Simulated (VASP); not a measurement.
# Sr2CdPt2 (Immm) in VASP: single point with PBEsol

Aim: the single point of Sr2CdPt2 with PBEsol.

Program: VASP 6.6.1. These are calculated values, not measurements. Logs are shortened: lines on timing, memory, paths and dates and some standing lists are left out, and cuts for length are marked.

## 1. The cell of the first run

The structure is orthorhombic, space group Immm (No. 71). Conventional cell: a = 4.545 Å, b = 5.891 Å, c = 9.120 Å, α = 90.00°, β = 90.00°, γ = 90.00°. Sr (site symmetry mm2) has 6 Pt at 3.16 to 3.21 Å and 4 Cd at 3.47 to 3.56 Å and 5 Sr at 3.65 to 3.83 Å within 4.2 Å. Cd (site symmetry mmm) has 4 Pt at 2.77 Å and 8 Sr at 3.47 to 3.56 Å within 3.7 Å. Within 3.6 Å of Pt (site symmetry m2m) lie 2 Pt at 2.71 to 3.18 Å and 2 Cd at 2.77 Å and 6 Sr at 3.16 to 3.21 Å.

## 2. Single point, PBEsol

INCAR reads:

```
ALGO = Normal ; EDIFF = 1E-7
ENCUT = 520 ; GGA = PS
ISIF = 2 ; ISMEAR = 0
LASPH = True ; LCHARG = False
LREAL = False ; LWAVE = False
NBANDS = 34 ; NELM = 100
PREC = Accurate ; SIGMA = 0.1
```

KPOINTS reads:

```
k-points
0
Gamma
  10 10 10
```

POSCAR reads:

```
Sr2CdPt2
1.0
   -2.2726424562      2.9456442754      4.5597573171
    2.2726424562     -2.9456442754      4.5597573171
    2.2726424562      2.9456442754     -4.5597573171
Sr Cd Pt
2 1 2
Direct
    0.7001026373      0.2001026373      0.5000000000
    0.2998973627      0.7998973627      0.5000000000
    0.0000000000      0.0000000000      0.0000000000
    0.7297560326      0.5000000000      0.2297560326
    0.2702439674      0.5000000000      0.7702439674
```

Potentials or basis: VASP PAW PBE potentials, release 64 (Sr_sv, Cd, Pt).

The run is started by

```
cat potpaw_PBE.64/Sr_sv/POTCAR potpaw_PBE.64/Cd/POTCAR potpaw_PBE.64/Pt/POTCAR > POTCAR
mpirun -np 1 vasp_std > vasp.out
```

OUTCAR:

```text
EDIFF = 1E-7
   ENCUT = 520
   GGA = PS
   ISIF = 2
   ISMEAR = 0
   LASPH = True
   LREAL = False
   NELM = 100
   PREC = Accurate

 ion  position               nearest neighbor table
   1  0.700  0.200  0.500-   5 3.16   4 3.16   5 3.21   5 3.21   4 3.21   4 3.21   3 3.47   3 3.47
                             3 3.56   3 3.56   2 3.65   2 3.83   2 3.83   2 3.83   2 3.83
   2  0.300  0.800  0.500-   5 3.16   4 3.16   4 3.21   5 3.21   5 3.21   4 3.21   3 3.47   3 3.47
                             3 3.56   3 3.56   1 3.65   1 3.83   1 3.83   1 3.83   1 3.83
   3  0.000  0.000  0.000-   5 2.77   4 2.77   5 2.77   4 2.77   2 3.47   1 3.47   1 3.47   2 3.47
                             1 3.56   1 3.56   2 3.56   2 3.56
   4  0.730  0.500  0.230-   5 2.71   3 2.77   3 2.77   2 3.16   1 3.16   5 3.18   2 3.21   1 3.21
                             2 3.21   1 3.21
   5  0.270  0.500  0.770-   4 2.71   3 2.77   3 2.77   2 3.16   1 3.16   4 3.18   1 3.21   1 3.21
                             2 3.21   2 3.21

  LATTYP: Found a body centered orthorhombic cell.
 ALAT       =     4.5452849124
 B/A-ratio  =     1.2961318519
 C/A-ratio  =     2.0063680957

  Lattice vectors:

 A1 = (  -2.2726424562,   2.9456442754,   4.5597573171)
 A2 = (   2.2726424562,  -2.9456442754,   4.5597573171)
 A3 = (   2.2726424562,   2.9456442754,  -4.5597573171)

Analysis of symmetry for initial positions (statically):
=====================================================================
 Subroutine PRICEL returns:
 Original cell was already a primitive cell.

 Routine SETGRP: Setting up the symmetry group for a
 body centered orthorhombic supercell.

 Subroutine GETGRP returns: Found  8 space group operations
 (whereof  8 operations were pure point group operations)
 out of a pool of  8 trial point group operations.

The static configuration has the point symmetry D_2h.

Analysis of symmetry for dynamics (positions and initial velocities):
=====================================================================
 Subroutine PRICEL returns:
 Original cell was already a primitive cell.

 Routine SETGRP: Setting up the symmetry group for a
 body centered orthorhombic supercell.

 Subroutine GETGRP returns: Found  8 space group operations
 (whereof  8 operations were pure point group operations)
 out of a pool of  8 trial point group operations.

The dynamic configuration has the point symmetry D_2h.

 Subroutine INISYM returns: Found  8 space group operations
 (whereof  8 operations are pure point group operations),
 and found     1 'primitive' translations

----------------------------------------------------------------------------------------

                                     Primitive cell

  volume of cell :     122.0993

  direct lattice vectors                    reciprocal lattice vectors
    -2.272642456  2.945644275  4.559757317     0.000000000  0.169742153  0.109654959
     2.272642456 -2.945644275  4.559757317     0.220008211  0.000000000  0.109654959
     2.272642456  2.945644275 -4.559757317     0.220008211  0.169742153  0.000000000

  length of vectors
     5.884990291  5.884990291  5.884990291     0.202080698  0.245820712  0.277877691

  position of ions in fractional coordinates (direct lattice)
     0.700102637  0.200102637  0.500000000
     0.299897363  0.799897363  0.500000000
     0.000000000  0.000000000  0.000000000
     0.729756033  0.500000000  0.229756033
     0.270243967  0.500000000  0.770243967

  ion indices of the primitive-cell ions
   primitive index   ion index
                 1           1
                 2           2
                 3           3
                 4           4
                 5           5

----------------------------------------------------------------------------------------

 KPOINTS: k-points

Automatic generation of k-mesh.
 Grid dimensions read from file:
 generate k-points for:   10   10   10

 Generating k-lattice:

  Cartesian coordinates                     Fractional coordinates (reciprocal lattice)
     0.000000000  0.016974215  0.010965496     0.100000000 -0.000000000  0.000000000
     0.022000821  0.000000000  0.010965496    -0.000000000  0.100000000  0.000000000
     0.022000821  0.016974215  0.000000000     0.000000000  0.000000000  0.100000000

  Length of vectors
     0.020208070  0.024582071  0.027787769

  Shift w.r.t. Gamma in fractional coordinates (k-lattice)
     0.000000000  0.000000000  0.000000000

 Subroutine IBZKPT returns following result:
 ===========================================

 Found    171 irreducible k-points:

 Following reciprocal coordinates:
            Coordinates               Weight
  0.000000  0.000000  0.000000      1.000000
  0.100000 -0.000000  0.000000      4.000000
  0.200000 -0.000000  0.000000      4.000000
  0.300000  0.000000  0.000000      4.000000
  0.400000 -0.000000  0.000000      4.000000
  0.500000 -0.000000  0.000000      2.000000
[... 16 lines left out ...]
 -0.400000  0.200000 -0.000000      8.000000
 -0.300000  0.200000  0.000000      8.000000
 [... further k-points ...]
   k-points           NKPTS =    171   k-points in BZ     NKDIM =    171   number of bands    NBANDS=     34
   number of dos      NEDOS =    301   number of ions     NIONS =      5
   total plane-waves  NPLWV = 110592
   dimension x,y,z NGX =    48 NGY =   48 NGZ =   48
   dimension x,y,z NGXF=    96 NGYF=   96 NGZF=   96
   ions per type =               2   1   2
   NGX,Y,Z   is equivalent  to a cutoff of  13.56, 13.56, 13.56 a.u.
   NGXF,Y,Z  is equivalent  to a cutoff of  27.12, 27.12, 27.12 a.u.
 SYSTEM =  unknown system
   PREC   = accura    normal or accurate (medium, high low for compatibility)
   ISTART =      0    job   : 0-new  1-cont  2-samecut
   ICHARG =      2    charge: 1-file 2-atom 10-const
   ISPIN  =      1    spin polarized calculation?
   LNONCOLLINEAR =      F non collinear calculations
   LSORBIT =      F    spin-orbit coupling
   LASPH  =      T    aspherical Exc in radial PAW
   ENCUT  =  520.0 eV  38.22 Ry    6.18 a.u.  10.94 10.94 10.94*2*pi/ulx,y,z
   NELM   =    100;   NELMIN=  2; NELMDL= -5     # of ELM steps
   EDIFF  = 0.1E-06   stopping-criterion for ELM
   LREAL  =      F    real-space projection
   EDIFFG = 0.1E-05   stopping-criterion for IOM
   NSW    =      0    number of steps for IOM
   IBRION =     -1    ionic relax: 0-MD 1-quasi-New 2-CG
   NFREE  =      0    steps in history (QN), initial steepest desc. (CG)
   ISIF   =      2    stress and relaxation
   ISYM   =      2    0-nonsym 1-usesym 2-fastsym
   POTIM  = 0.5000    time-step for ionic-motion
   TEBEG  =    0.0;   TEEND  =   0.0 temperature during run
   PSTRESS=    0.0 pullay stress
   NELECT =      52.0000    total number of electrons
   NUPDOWN=      -1.0000    fix difference up-down
   EMIN   =  10.00;   EMAX   =-10.00  energy-range for DOS
   EFERMI =   0.00;   METHOD = LEGACY
   ISMEAR =     0;   SIGMA  =   0.10  broadening in eV -4-tet -1-fermi 0-gaus
   EFERMI_NEDOS =   21; number of points for ismear=-14 and -15
   IALGO  =     38    algorithm
   IMIX   =      4    mixing-type and parameters
     AMIX     =   0.40;   BMIX     =  1.00
     AMIX_MAG =   1.60;   BMIX_MAG =  1.00
  volume/ion in A,a.u.               =      24.42       164.79
  Fermi-wavevector in a.u.,A,eV,Ry     =   1.231700  2.327575 20.641189  1.517085
  Thomas-Fermi vector in A             =   2.366499
   LORBIT       =      0    0 simple, 1 ext, 2 COOP (PROOUT), +10 PAW based schemes
   GGA     = PS    functional components
   LHFCALC =     F    Hartree Fock is set to
   AEXX    =    0.0000 exact exchange contribution
   IVDW    =     0    specifies the selected vdW correction
   LEPSILON=     F    determine dielectric tensor
   LRPA    =     F    only Hartree local field effects (RPA)
 non-spin polarized calculation
 Gauss-broadening in eV      SIGMA  =   0.10
  energy-cutoff  :      520.00
  volume of cell :      122.10
 maximum number of plane-waves:      3311
 NGX is ok and might be reduce to    48
   NGX = 21   NGY = 21   NGZ = 21

 number of electron      52.0000000 magnetization

 Free energy of the ion-electron system (eV)
  ---------------------------------------------------
  ext. energy  EPLUGINS =         0.00000000
  ---------------------------------------------------
  free energy    TOTEN  =       -22.29275672 eV

  energy without entropy =      -22.28096259  energy(sigma->0) =      -22.28685965

 E-fermi :   4.6243     XC(G=0): -10.5092

 val. band max:        4.6141672016   @ k =   0.2000  -0.2000   0.2000
 cond. band min:       4.6260465550   @ k =   0.4000   0.2000   0.1000
 fundamental gap:      0.0118793534
 Fermi energy:         4.6242579556

 k-point     1 :       0.0000    0.0000    0.0000
  band No.  band energies     occupation
      1     -30.4945      2.00000
      2     -30.4320      2.00000
      3     -12.8130      2.00000
      4     -12.6588      2.00000
      5     -12.6308      2.00000
      6     -12.4868      2.00000
[... 26 lines left out ...]
     33       9.2850      0.00000
     34       9.9346      0.00000

 k-point     2 :       0.1000   -0.0000    0.0000
  band No.  band energies     occupation
      1     -30.4931      2.00000
      2     -30.4334      2.00000
      3     -12.8071      2.00000
      4     -12.6638      2.00000
      5     -12.6268      2.00000
      6     -12.4940      2.00000
[... 26 lines left out ...]
     33       9.2683      0.00000
     34       9.7443      0.00000

 k-point     3 :       0.2000   -0.0000    0.0000
  band No.  band energies     occupation
      1     -30.4890      2.00000
      2     -30.4373      2.00000
      3     -12.7904      2.00000
      4     -12.6761      2.00000
      5     -12.6152      2.00000
      6     -12.5167      2.00000
[... 26 lines left out ...]
     33       9.1987      0.00000
     34       9.1996      0.00000

 k-point     4 :       0.3000    0.0000    0.0000
  band No.  band energies     occupation
      1     -30.4828      2.00000
      2     -30.4431      2.00000
      3     -12.7661      2.00000
      4     -12.6903      2.00000
      5     -12.5974      2.00000
      6     -12.5500      2.00000
[... 26 lines left out ...]
     33       8.8447      0.00000
     34       9.0533      0.00000

 k-point     5 :       0.4000   -0.0000    0.0000
  band No.  band energies     occupation
      1     -30.4760      2.00000
      2     -30.4497      2.00000
      3     -12.7403      2.00000
      4     -12.7019      2.00000
      5     -12.5826      2.00000
      6     -12.5763      2.00000
[... 621 lines left out ...]
 k-point    22 :       0.5000    0.2000    0.0000
  band No.  band energies     occupation
      1     -30.4713      2.00000
      2     -30.4526      2.00000
      3     -12.7635      2.00000
      4     -12.7249      2.00000
      5     -12.6664      2.00000
      6     -12.5099      2.00000
[... 26 lines left out ...]
     33       8.8087      0.00000
     34       9.3966      0.00000

 k-point    23 :      -0.4000    0.2000   -0.0000
  band No.  band energies     occupation
      1     -30.4762      2.00000
      2     -30.4479      2.00000
      3     -12.7482      2.00000
      4     -12.7385      2.00000
      5     -12.6476      2.00000
      6     -12.5333      2.00000
[... 26 lines left out ...]
     33       8.8959      0.00000
     34       9.4717      0.00000

 k-point    24 :      -0.3000    0.2000    0.0000
  band No.  band energies     occupation
      1     -30.4817      2.00000
      2     -30.4427      2.00000
      3     -12.7651      2.00000
      4     -12.7110      2.00000
      5     -12.6189      2.00000
      6     -12.5687      2.00000
[... 26 lines left out ...]
     33       9.3379      0.00000
     34       9.5499      0.00000

 [... further k-points ...]
[... 5 lines left out ...]
  --------------------------------------------------------------------------------------
  -------------------------------------------------------------------------------------
  Total       -0.4115792     -0.5404293     -0.3840541      0.0000000      0.0000000      0.0000000
  in kB       -5.4007095     -7.0914713     -5.0395273      0.0000000      0.0000000      0.0000000
  external PRESSURE =      -5.8439027 kB  Pullay stress =       0.0000000 kB

 VOLUME and BASIS-vectors are now :
 -----------------------------------------------------------------------------
  energy-cutoff  :      520.00
  volume of cell :      122.10
      direct lattice vectors                 reciprocal lattice vectors
    -2.272642456  2.945644275  4.559757317     0.000000000  0.169742153  0.109654959
     2.272642456 -2.945644275  4.559757317     0.220008211  0.000000000  0.109654959
     2.272642456  2.945644275 -4.559757317     0.220008211  0.169742153  0.000000000

 POSITION                                       TOTAL-FORCE (eV/Angst)
 -----------------------------------------------------------------------------------
      0.00000      2.94564      1.82484         0.000000     -0.000000     -0.008132
      2.27264     -0.00000      2.73492        -0.000000     -0.000000      0.008132
      0.00000      0.00000      0.00000         0.000000     -0.000000     -0.000000
     -0.00000      1.35356      4.55976         0.000000     -0.060094      0.000000
      2.27264      1.59209      0.00000         0.000000      0.060094      0.000000
 -----------------------------------------------------------------------------------
    total drift:                               -0.000000     -0.000000      0.000000

  FREE ENERGIE OF THE ION-ELECTRON SYSTEM (eV)
  ---------------------------------------------------
  free  energy   TOTEN  =       -22.2927567216 eV

  energy  without entropy=      -22.2809625855  energy(sigma->0) =      -22.28685965
```

It took 7.5 min on 1 thread of Intel Xeon Platinum 8559C (Emerald Rapids), shared host; peak memory 0.83 GiB.

Results:

- Free energy: -22.2928 eV
- Pressure: -0.6 GPa
- Largest force: 0.060 eV/Å
- Band gap on the k mesh: zero (bands 26 and 27 overlap by 1.28 eV)

Forces on the atoms (eV/Å):
```
Sr   0.000  0.000 -0.008
Sr   0.000  0.000  0.008
Cd   0.000  0.000  0.000
Pt   0.000 -0.060  0.000
Pt   0.000  0.060  0.000
```

Caveat: the PAW data sets were made with another functional, which shifts forces and pressure a little; spin-orbit coupling is left out, which moves the levels of the heavy elements.
